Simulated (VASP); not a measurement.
Input of a VASP 6.6.1 run:

The input INCAR:

```
SYSTEM = MoPd3
ALGO     = Normal         ! electronic algorithm
DIPOL    = 0.5 0.5 0.500
EDIFF    = 1E-7           ! SCF threshold, eV
ENCUT    = 520            ! plane-wave cutoff, eV
GGA      = PE             ! functional
IDIPOL   = 3            
ISIF     = 2              ! what is computed and relaxed
ISMEAR   = -1             ! smearing method
LASPH    = .True.         ! aspherical terms in the spheres
LCHARG   = .False.        ! write CHGCAR
LDIPOL   = .True.       
LREAL    = .False.        ! projectors in reciprocal space
LWAVE    = .False.        ! write WAVECAR
NBANDS   = 54             ! bands
NELM     = 80             ! most SCF steps
PREC     = Accurate       ! precision mode
SIGMA    = 0.05           ! smearing width, eV
```

File KPOINTS:

```
k-points
0
Gamma
  11 11 1
  0 0 0
```

File POSCAR:

```
MoPd3
1.0
    2.7958562758      0.0000000000      0.0000000000
   -1.3979281379      2.4212825602      0.0000000000
    0.0000000000      0.0000000000     30.8679112449
Pd Mo
6 2
Direct
    0.3333333333      0.6666666667      0.2429707647
    0.0000000000      0.0000000000      0.3870235846
    0.3333333334      0.6666666667      0.4625543181
    0.6666666667      0.3333333333      0.5374456819
    0.0000000000      0.0000000000      0.6129764154
    0.6666666667      0.3333333333      0.7570292353
    0.6666666667      0.3333333333      0.3149971747
    0.3333333334      0.6666666667      0.6850028253
```

Potentials or basis: VASP PAW PBE potentials, release 64 (Pd, Mo_sv).

Launch:

```bash
$ cat potpaw_PBE.64/Pd/POTCAR potpaw_PBE.64/Mo_sv/POTCAR > POTCAR
$ mpirun -np 1 vasp_std > vasp.out
```

Task: Predict the band gap on the k mesh.

Result: None (metal or under the smearing width).

Task: What does it give for the largest force?

Result: 0.109 eV/Å.

Forces in eV/Å, atoms in the order of the input:
```
Pd   0.000  0.000  0.101
Pd   0.000  0.000 -0.109
Pd   0.000  0.000 -0.032
Pd   0.000  0.000  0.032
Pd   0.000  0.000  0.109
Pd   0.000  0.000 -0.101
Mo   0.000  0.000  0.059
Mo   0.000  0.000 -0.059
```

Timing: the PBE single point behind this (8 atoms in its input) took 5.1 min of wall time on one MPI rank of Intel Xeon 6975P-C (Granite Rapids). The host was shared with other jobs, which can slow a run.
